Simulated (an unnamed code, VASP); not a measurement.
**BaS: VASP beside the unnamed code**

Aim: how closely do two programs agree when they are given the same cell, functional and k mesh? The cell is taken from a series of runs on this material, whose earlier steps may have relaxed, scaled, displaced or heated it; both programs get it as it stands.

Method: plane waves, with VASP 6.6.1 beside it; single point at PBEsol, spin-orbit coupling, in the unnamed code.

## (1) Set-up

The structure is cubic, space group Fm-3m (No. 225). Conventional cell: a = 6.361 Å, b = 6.361 Å, c = 6.361 Å, α = 90.00°, β = 90.00°, γ = 90.00°. Ba has 6 S at 3.18 Å nearest. S has 6 Ba at 3.18 Å nearest. Farther neighbours and most contacts between anions are not listed.

## (2) the unnamed code: single point, PBEsol, spin-orbit coupling

The unnamed code runs on its fully relativistic PAW (standard-fr) files.

A single point gives forces, pressure and levels at one fixed geometry, so differences don't come from the geometry; what else differs is listed under the comparison.

Contents of input.yaml:

```yaml
crystal:
  lattice:
    - [0.0, 3.18067587, 3.18067587]
    - [3.18067587, 0.0, 3.18067587]
    - [3.18067587, 3.18067587, 0.0]
  atoms:
    - { symbol: Ba, position: [0.0, 0.0, 0.0] }
    - { symbol: S, position: [0.5, 0.5, 0.5] }
hamiltonian:
  xc: pbesol
  pseudopotentials: { kind: paw_fr }
magnetization:
  noncollinear: true
  spin_orbit: true
kpoints:
  mp_grid: { grid: [6, 6, 6] }
scf:
  occupations: { method: gaussian, width: 0.03 }
  n_extra_bands: 8
output:
  forces: true
  stress: true
  eigenvalues: true
  write_density: true
  write_potential: true
  elf: true
  volumetric_format: npy
```

On the command line:

```bash
> dft run input.yaml --threads 4 --pin off --max-ram 9216MiB --backend cpu --events-out ev --progress --plain --runs-dir out
```

Numbers of over 12 decimals in the logs are rounded to 6 here.

The program printed:

```text
scf.n_extra_bands = 8 over 16 filled bands (N_el = 16.0): the run solves 24 bands
Engine: dft, x86_64-unknown-linux-gnu
Pseudopotentials: kind: paw_fr
Pseudopotential: Ba, paw_fr, valence charge 10, recommended cutoff 420 eV (normal), Ba.paw#standard-fr
Pseudopotential: S, paw_fr, valence charge 6, recommended cutoff 420 eV (normal), S.paw#standard-fr
Functional definition: PBEsol
  exchange = pbesol_x
  correlation = pbesol_c
non-collinear run that drives no moment, with spin-orbit: no starting moment large enough to seed its density (crystal.atoms[].spin), no starting occupations that ask for one, no magnetisation constraint and no magnetic field, so the semilocal B_xc is pinned to zero
Crystal: 2 atoms, lattice volume = 64.356 Å³
Basis set: ecut = 420 eV, 1243 PW (Γ), exchange–correlation on 64×64×64 points (8 copies of the dense FFT grid, shifted against one another)
Bands: 24, of which v1, the nominal top of the filled ones, is band 16 counted from 1 (15 counted from 0)
Symmetry: 48 space group operations + 48 with time reversal
Magnetic group: BNS 225.117 (UNI 1619), of the structure as read, at distance tolerance 4.0e-5 Å
k-points: 16 of 216
Projection manifold: j_resolved (fully-relativistic pseudo-atomic orbitals)
Non-local potential: Ba, projectors of the file, l = 0: 3, l = 1: 4, l = 2: 4, l = 3: 4
Non-local potential: S, projectors of the file, l = 0: 2, l = 1: 4, l = 2: 4
PAW form: soft (Blöchl's): semilocal exchange-correlation on the pseudo side does not see the compensation charge
PAW frozen core: Ba, regenerated for the run's functional, and the local potential with it (the file was generated under x = pbe(κ = 0.804, μ = 0.219515), c = pbe(β = 0.066725))
PAW frozen core: S, regenerated for the run's functional, and the local potential with it (the file was generated under x = pbe(κ = 0.804, μ = 0.219515), c = pbe(β = 0.066725))
PAW one-centre angular grid: Ba, 194 points (default); XC on 64 Gauss nodes
PAW one-centre angular grid: S, 110 points (default); XC on 64 Gauss nodes
Initial density: superposition of atomic densities (chi_scale 0.1, normalization cell, long waves kept (reshape's long-wave potential 0.00 eV rms))
Initial wavefunctions: pseudopotential atomic-orbital guess
Functional: x = pbesol(κ = 0.804, μ = 0.123457), c = pbesol(β = 0.046)
SCF iter   1: F=—  HF=-6756.624106 eV  |F-HF|=—  |Δ(HF+E_count)|=         —  Δρ=2.30e-2  dr2=5.64e-1  dr2_m=0.00e0 (ungated)  ethr=3.10e-3  |M|=0.00e0 ∫|m|=0.00e0 μB  |m|>n=0.0e0 m-floor=0.0e0 τ_xc=0.0e0  β_m=0.30  ⟨swp⟩=10.8  Hψ=1295  notcnv=0
preconditioner: auto → none  [insulator: Δε(μ)=1.623 eV  Ē_g=11.886 eV  σ=0.030 eV  W_gap=1.00  n_scr=14 (ndim 8)  ℏωp=17.3 eV  f_vac=0.000  D(μ)=0.00/eV (n_scr^D=0)  ε∞_Penn≈3.1]
SCF iter   2: F=—  HF=-6756.484520 eV  |F-HF|=—  |Δ(HF+E_count)|=   1.40e-1  Δρ=1.24e-2  dr2=1.52e-1  dr2_m=0.00e0 (ungated)  ethr=3.10e-3  |M|=0.00e0 ∫|m|=0.00e0 μB  |m|>n=0.0e0 m-floor=0.0e0 τ_xc=0.0e0  β_m=0.42  ⟨swp⟩=3.9  Hψ=422  notcnv=0  defer=48
SCF iter   3: F=—  HF=-6756.465015 eV  |F-HF|=—  |Δ(HF+E_count)|=   1.95e-2  Δρ=5.13e-3  dr2=1.93e-2  dr2_m=0.00e0 (ungated)  ethr=9.49e-4  |M|=0.00e0 ∫|m|=0.00e0 μB  |m|>n=0.0e0 m-floor=0.0e0 τ_xc=0.0e0  β_m=0.50  ⟨swp⟩=3.5  Hψ=321  notcnv=0  defer=48
SCF iter   4: F=—  HF=-6756.469529 eV  |F-HF|=—  |Δ(HF+E_count)|=   4.51e-3  Δρ=1.16e-3  dr2=9.26e-4  dr2_m=0.00e0 (ungated)  ethr=1.21e-4  |M|=0.00e0 ∫|m|=0.00e0 μB  |m|>n=0.0e0 m-floor=0.0e0 τ_xc=0.0e0  β_m=0.61  ⟨swp⟩=2.8  Hψ=308  notcnv=0  defer=48
SCF iter   5: F=—  HF=-6756.469984 eV  |F-HF|=—  |Δ(HF+E_count)|=   4.55e-4  Δρ=1.09e-4  dr2=3.62e-6  dr2_m=0.00e0 (ungated)  ethr=5.79e-6  |M|=0.00e0 ∫|m|=0.00e0 μB  |m|>n=0.0e0 m-floor=0.0e0 τ_xc=0.0e0  β_m=0.80  ⟨swp⟩=3.0  Hψ=329  notcnv=0  defer=48
SCF iter   6: F=—  HF=-6756.469989 eV  |F-HF|=—  |Δ(HF+E_count)|=   5.13e-6  Δρ=1.07e-5  dr2=7.11e-8  dr2_m=0.00e0 (ungated)  ethr=6.25e-10  |M|=0.00e0 ∫|m|=0.00e0 μB  |m|>n=0.0e0 m-floor=0.0e0 τ_xc=0.0e0  β_m=0.88  ⟨swp⟩=13.8  Hψ=1783  notcnv=0
SCF iter   7: F=-6756.469989 eV  HF=-6756.469989 eV  |F-HF|=4.94e-10  |Δ(HF+E_count)|=   9.28e-8  Δρ=1.25e-6  dr2=1.85e-9  dr2_m=0.00e0 (ungated)  ethr=4.45e-10  |M|=0.00e0 ∫|m|=0.00e0 μB  |m|>n=0.0e0 m-floor=0.0e0 τ_xc=0.0e0  ⟨swp⟩=6.6  Hψ=1172  notcnv=0
SCF 1 converged in 7 iterations: F = -6756.469989 eV  dr2 = 1.85e-9
  greatest PAW one-centre occupation: 0.955 electrons in one spin orbital (limit 2), on the Ba atom at site 0 (counted from 0), in its partial waves of l = 0
SCF converged after 7 iterations
Magnetization: |M| = 0.0000 μB,  M = (+0.0000, +0.0000, +0.0000) μB
Absolute magnetization: 0.0000 μB (∫|m|)
  site 0: m = (+0.0000, +0.0000, +0.0000) μB, |m| = 0.0000 μB  (R = 1.31 Å)
  site 1: m = (+0.0000, +0.0000, +0.0000) μB, |m| = 0.0000 μB  (R = 1.31 Å)
Free energy (F): -6756.469989 eV
Harris-Foulkes:  -6756.469989 eV  (|F-HF|=4.94e-10)
Internal energy: -6756.469989 eV  (E = F + TS)
E sigma→0 (E₀):  -6756.469989 eV
Fermi energy:    6.846055 eV
--- Per-component energies (eV) ---
  E_band       = -50.738434
  E_kinetic    = 276.212972
  E_local      = -398.230549  (includes V_loc(G=0)·N_el)
  E_nonlocal   = 86.654983
  E_hartree    = 125.526474
  E_xc         = -264.009579
  E_vxc        = -224.245705  (∫ρ·V_xc dr)
  E_paw        = -5729.106124  (= ΣΔE_a)
  E_vpaw       = -42.182767  (= ΣTr[D̂ρ^β])
  E_aug_tail   = -0.000001  (compensation charges beyond the density's cutoff)
  E_ewald      = -853.732456
  E_core_change = 0.214290  (= ΣΔE_core)
  E_smearing   = -0.000000  (= −TS)
  E_closure    = 0.000000  (closes the sum)
  Σ components = -6756.469989   (vs F -6756.469989, Δ=0.00e0)
--- Forces (eV/Å), atoms counted from 1 ---
  atom   1  Ba    -0.00000000     0.00000000    -0.00000000
  atom   2  S      0.00000000    -0.00000000     0.00000000
  max |Σ_I F_I| component: 6.66e-30 eV/Å
--- Stress (GPa, compression-positive) ---
       -0.637714      -0.000000      -0.000000
        0.000000      -0.637714       0.000000
        0.000000       0.000000      -0.637714
  P = ⅓ Tr σ = -0.6377 GPa (-6.377 kbar)
--- Band table (eV; the first three rows and the last of 16) ---
  k-point 0: bands = [... 12 lower, 5.8388, 5.8388, 5.8388, 5.8388, 9.3536, 9.3536, 9.6554, 9.6554, ... 4 higher]
  k-point 1: bands = [... 12 lower, 5.4327, 5.4327, 5.4975, 5.4975, 9.6557, 9.6557, 10.0569, 10.0569, ... 4 higher]
  k-point 2: bands = [... 12 lower, 4.9290, 4.9290, 4.9716, 4.9716, 10.1514, 10.1514, 11.1323, 11.1323, ... 4 higher]
  k-point 15: bands = [... 12 lower, 5.2999, 5.2999, 5.4919, 5.4919, 8.9327, 8.9327, 11.2373, 11.2373, ... 4 higher]
```

Elapsed: 1.9 s, on 4 threads of Intel Xeon 6975P-C (Granite Rapids), shared host; peak memory 0.61 GiB.

The column dr2 measures how far the density is from self-consistency, as an energy; F and HF (Harris–Foulkes) agree once it is small.

The run ends at a pressure of -0.64 GPa.

## (3) VASP: single point, PBEsol, spin-orbit coupling

The same cell, functional, mesh and smearing now go to VASP, with its own data sets and cutoff.

Lines of VASP's logs that name or quote its potential files are left out.

Contents of INCAR:

```
SYSTEM = BaS
PREC = Accurate
ENCUT = 520
EDIFF = 1E-06
NELM = 100
ISMEAR = 0
SIGMA = 0.03
LREAL = .FALSE.
ALGO = Normal
GGA = PS
LNONCOLLINEAR = .TRUE.
MAGMOM = 0 0 0 0 0 0
NBANDS = 28
GGA_COMPAT = .FALSE.
LASPH = .TRUE.
LSORBIT = .TRUE.
LORBIT = 11
LWAVE = .FALSE.
LCHARG = .FALSE.
KPAR = 2
ISIF = 2
```

Contents of POSCAR:

```
BaS
1.0
    0.0000000000      3.1806758700      3.1806758700
    3.1806758700      0.0000000000      3.1806758700
    3.1806758700      3.1806758700      0.0000000000
Ba S
1 1
Direct
    0.0000000000      0.0000000000      0.0000000000
    0.5000000000      0.5000000000      0.5000000000
```

Contents of KPOINTS:

```
Automatic mesh
0
Gamma
6 6 6
0 0 0
```

Potentials, in the order of the species: Ba_sv_GW and S_GW (PBE family, release 64).

On the command line:

```bash
> mpirun -np 2 vasp_ncl
```

The program printed:

```text
[banner, memory and clock lines left out]
running    2 mpi-ranks, on    1 nodes
 distrk:  each k-point on    1 cores,    2 groups
 distr:  one band on    1 cores,    1 groups

 POSCAR found type information on POSCAR BaS
 POSCAR found :  2 types and       2 ions
|                                                                             |
|               ----> ADVICE to this user running VASP <----                  |
|                                                                             |
|     You enforced a specific xc type in the INCAR file but a different       |
|     [... a line on the potential file left out ...]
|     I HOPE YOU KNOW WHAT YOU ARE DOING!                                     |
|                                                                             |

 LDA part: xc-table for (Slater+PW92), standard interpolation
 POSCAR, INCAR and KPOINTS ok, starting setup
 FFT: planning ... GRIDC
 FFT: planning ... GRID_SOFT
 FFT: planning ... GRID
 WAVECAR not read
 entering main loop
       N       E                     dE             d eps       ncg     rms          rms(c)
DAV:   1     0.162472822232E+03    0.16247E+03   -0.56852E+03   896   0.102E+03
DAV:   2     0.115151191954E+02   -0.15096E+03   -0.14384E+03  1200   0.357E+02
DAV:   3    -0.119295359555E+02   -0.23445E+02   -0.21368E+02  1584   0.140E+02
DAV:   4    -0.131751476854E+02   -0.12456E+01   -0.12380E+01  1552   0.455E+01
DAV:   5    -0.132197679875E+02   -0.44620E-01   -0.44581E-01  1688   0.997E+00    0.766E+00
DAV:   6    -0.123977345624E+02    0.82203E+00   -0.12845E+00  1256   0.795E+00    0.424E+00
DAV:   7    -0.123907516825E+02    0.69829E-02   -0.69972E-01  1464   0.589E+00    0.315E+00
DAV:   8    -0.123879256921E+02    0.28260E-02   -0.42041E-02  1336   0.176E+00    0.188E+00
DAV:   9    -0.123902103383E+02   -0.22846E-02   -0.34347E-02  1368   0.142E+00    0.109E+00
DAV:  10    -0.123880051506E+02    0.22052E-02   -0.40488E-03  1328   0.570E-01    0.288E-01
DAV:  11    -0.123875645458E+02    0.44060E-03   -0.27562E-03  1356   0.325E-01    0.435E-02
DAV:  12    -0.123876837650E+02   -0.11922E-03   -0.27263E-04  1176   0.149E-01    0.254E-02
DAV:  13    -0.123876750350E+02    0.87300E-05   -0.25226E-05  1456   0.462E-02    0.108E-02
DAV:  14    -0.123876774921E+02   -0.24571E-05   -0.18127E-05  1420   0.270E-02    0.110E-02
DAV:  15    -0.123876757967E+02    0.16954E-05   -0.40537E-06  1216   0.155E-02    0.145E-03
DAV:  16    -0.123876758038E+02   -0.70685E-08   -0.95332E-07   776   0.976E-03
   1 F= -.12387676E+02 E0= -.12387676E+02  d E =-.455755E-14  mag=     0.0000     0.0000    -0.0000
```

Parts of OUTCAR (step 3):

```text
ion  position               nearest neighbor table
   1  0.000  0.000  0.000-
   2  0.500  0.500  0.500-

  LATTYP: Found a face centered cubic cell.
 ALAT       =     6.3613517400

 Subroutine GETGRP returns: Found 48 space group operations
 (whereof 48 operations were pure point group operations)

The static configuration has the point symmetry O_h .

 Found     16 irreducible k-points:

   k-points           NKPTS =     16   k-points in BZ     NKDIM =     16   number of bands    NBANDS=     28

   dimension x,y,z NGX =    36 NGY =   36 NGZ =   36
   dimension x,y,z NGXF=    72 NGYF=   72 NGZF=   72

   ENCUT  =  520.0 eV  38.22 Ry    6.18 a.u.   8.36  8.36  8.36*2*pi/ulx,y,z

   NELECT =      16.0000    total number of electrons

 k-points in reciprocal lattice and weights: Automatic mesh
   0.00000000  0.00000000  0.00000000       0.005
   0.16666667  0.00000000  0.00000000       0.037
   0.33333333  0.00000000  0.00000000       0.037
   0.50000000  0.00000000  0.00000000       0.019
   0.16666667  0.16666667  0.00000000       0.028
   0.33333333  0.16666667  0.00000000       0.111
   0.50000000  0.16666667  0.00000000       0.111
  -0.33333333  0.16666667  0.00000000       0.111
  -0.16666667  0.16666667  0.00000000       0.056
[...]
-0.33333333  0.33333333  0.16666667       0.111
  -0.33333333  0.50000000  0.16666667       0.056

 average (electrostatic) potential at core
       1 -81.4128       2 -89.3580

 E-fermi :   3.1824

 k-point     1 :       0.0000    0.0000    0.0000
  band No.  band energies     occupation
    ...
     12       2.8953      1.00000
     13       3.0346      1.00000
     14       3.0346      1.00000
     15       3.0346      1.00000
     16       3.0346      1.00000
     17       6.5488      0.00000
     18       6.5488      0.00000
     19       6.8466      0.00000
     20       6.8466      0.00000
     21       6.8466      0.00000
    ...

 k-point     2 :       0.1667    0.0000    0.0000
  band No.  band energies     occupation
    ...
     12       2.3260      1.00000
     13       2.6296      1.00000
     14       2.6296      1.00000
     15       2.6929      1.00000
     16       2.6929      1.00000
     17       6.8487      0.00000
     18       6.8487      0.00000
     19       7.2482      0.00000
     20       7.2482      0.00000
     21       7.2837      0.00000
    ...

 k-point     3 :       0.3333    0.0000    0.0000
  band No.  band energies     occupation
    ...
     12       1.4177      1.00000
     13       2.1247      1.00000
     14       2.1247      1.00000
     15       2.1665      1.00000
     16       2.1665      1.00000
     17       7.3468      0.00000
     18       7.3468      0.00000
     19       8.3238      0.00000
     20       8.3238      0.00000
     21       8.3545      0.00000
    ...

  Total       -0.2619847     -0.2619847     -0.2619847      0.0000000     -0.0000000      0.0000000
  in kB       -6.5222636     -6.5222636     -6.5222636      0.0000000     -0.0000000      0.0000000
  external PRESSURE =      -6.5222636 kB  Pullay stress =       0.0000000 kB

  energy-cutoff  :      520.00
  volume of cell :       64.36
      direct lattice vectors                 reciprocal lattice vectors
     0.000000000  3.180675870  3.180675870    -0.157199294  0.157199294  0.157199294
     3.180675870  0.000000000  3.180675870     0.157199294 -0.157199294  0.157199294
     3.180675870  3.180675870  0.000000000     0.157199294  0.157199294 -0.157199294

 POSITION                                       TOTAL-FORCE (eV/Angst)
 -----------------------------------------------------------------------------------
      0.00000      0.00000      0.00000         0.000000      0.000000      0.000000
      3.18068      3.18068      3.18068        -0.000000     -0.000000     -0.000000
 -----------------------------------------------------------------------------------
    total drift:                                0.000000      0.000000      0.000000

  FREE ENERGIE OF THE ION-ELECTRON SYSTEM (eV)
  ---------------------------------------------------
  free  energy   TOTEN  =       -12.3876758038 eV

  energy  without entropy=      -12.3876758038  energy(sigma->0) =      -12.38767580

 Spin-Orbit-Coupling matrix elements
 Ion:    1  E_soc:     -0.4547489
 Ion:    2  E_soc:     -0.0027035

 total charge
# of ion       s       p       d       f       tot
--------------------------------------------------
    1        1.826   4.532   0.115   0.014   6.486
    2        1.306   2.376   0.004   0.000   3.686
--------------------------------------------------
tot          3.131   6.908   0.119   0.014  10.172

 magnetization (x)
# of ion       s       p       d       f       tot
--------------------------------------------------
    1       -0.000   0.000   0.000   0.000  -0.000
    2       -0.000   0.000  -0.000   0.000   0.000
--------------------------------------------------
tot         -0.000   0.000  -0.000   0.000   0.000

 magnetization (y)
# of ion       s       p       d       f       tot
--------------------------------------------------
    1       -0.000  -0.000   0.000   0.000  -0.000
    2        0.000  -0.000  -0.000   0.000  -0.000
--------------------------------------------------
tot          0.000  -0.000  -0.000   0.000  -0.000

 magnetization (z)
# of ion       s       p       d       f       tot
--------------------------------------------------
    1        0.000   0.000   0.000   0.000   0.000
    2        0.000  -0.000   0.000   0.000  -0.000
--------------------------------------------------
tot          0.000   0.000   0.000   0.000   0.000

[... 3 further parts left out ...]
```

The run ends at a pressure of -0.65 GPa.

## (4) Comparison

Known differences besides the potentials themselves: spin-orbit coupling enters by fully relativistic files in the unnamed code and inside the spheres in VASP; the cutoff is 420 eV in the unnamed code and 520 eV in VASP; the unnamed code makes its cores anew for this functional, VASP keeps those of its PBE data sets. Total energies have different zeros and are not compared.

Both answers:

```
              quantity  unnamed  VASP  difference
        pressure (GPa)   -0.64  -0.65       +0.01
gap on the k mesh (eV)   2.015  2.011      +0.004
```

A gap on the mesh is an upper bound, since the band edges may lie between its points.

## (5) Further runs

Further runs change the set-up of one program: the unnamed code's method, potentials or start, or VASP's data sets, cutoff or form of LDA. The table gives the unnamed code less VASP for each quantity, since a change that brings one quantity closer may part another.

```
                                                         run  pressure (GPa)  gap on the k mesh (eV)
                                                    as above           0.015                  0.0035
VASP with the data sets Ba_sv and S_h and a cutoff of 650 eV           -0.66                    0.11
```

## (6) What came out

```yaml
difference_in_gap_on_the_k_mesh_single_point_pbesol_spin_orbit_coupling: 0.0035 eV
```

In words: The difference in gap on the k mesh is 0.0035 eV (single point, PBEsol, spin-orbit coupling), within the 0.08 eV picked in this series as the mark of a large difference. Single point, PBEsol, spin-orbit coupling, VASP with the data sets Ba_sv and S_h and a cutoff of 650 eV: the difference in pressure goes from 0.015 to -0.66 GPa; the difference in gap on the k mesh goes from 0.0035 to 0.11 eV. Such differences can come from data sets, numerical settings and the points named under the comparisons, not from the functional's error against experiment.

[Lines on the potential files, build, host, timing and source positions are cut from VASP's logs without a mark.]

[Logs are printed without paths, hosts, clocks, repeated set-up lines and the standing remarks that a program may print on its own settings, such as how far it seeks lower states.]

[Hosts, paths, dates, database ids (printed as entryN), source tags and the programs' standing remarks are cut or masked in the printed files.]
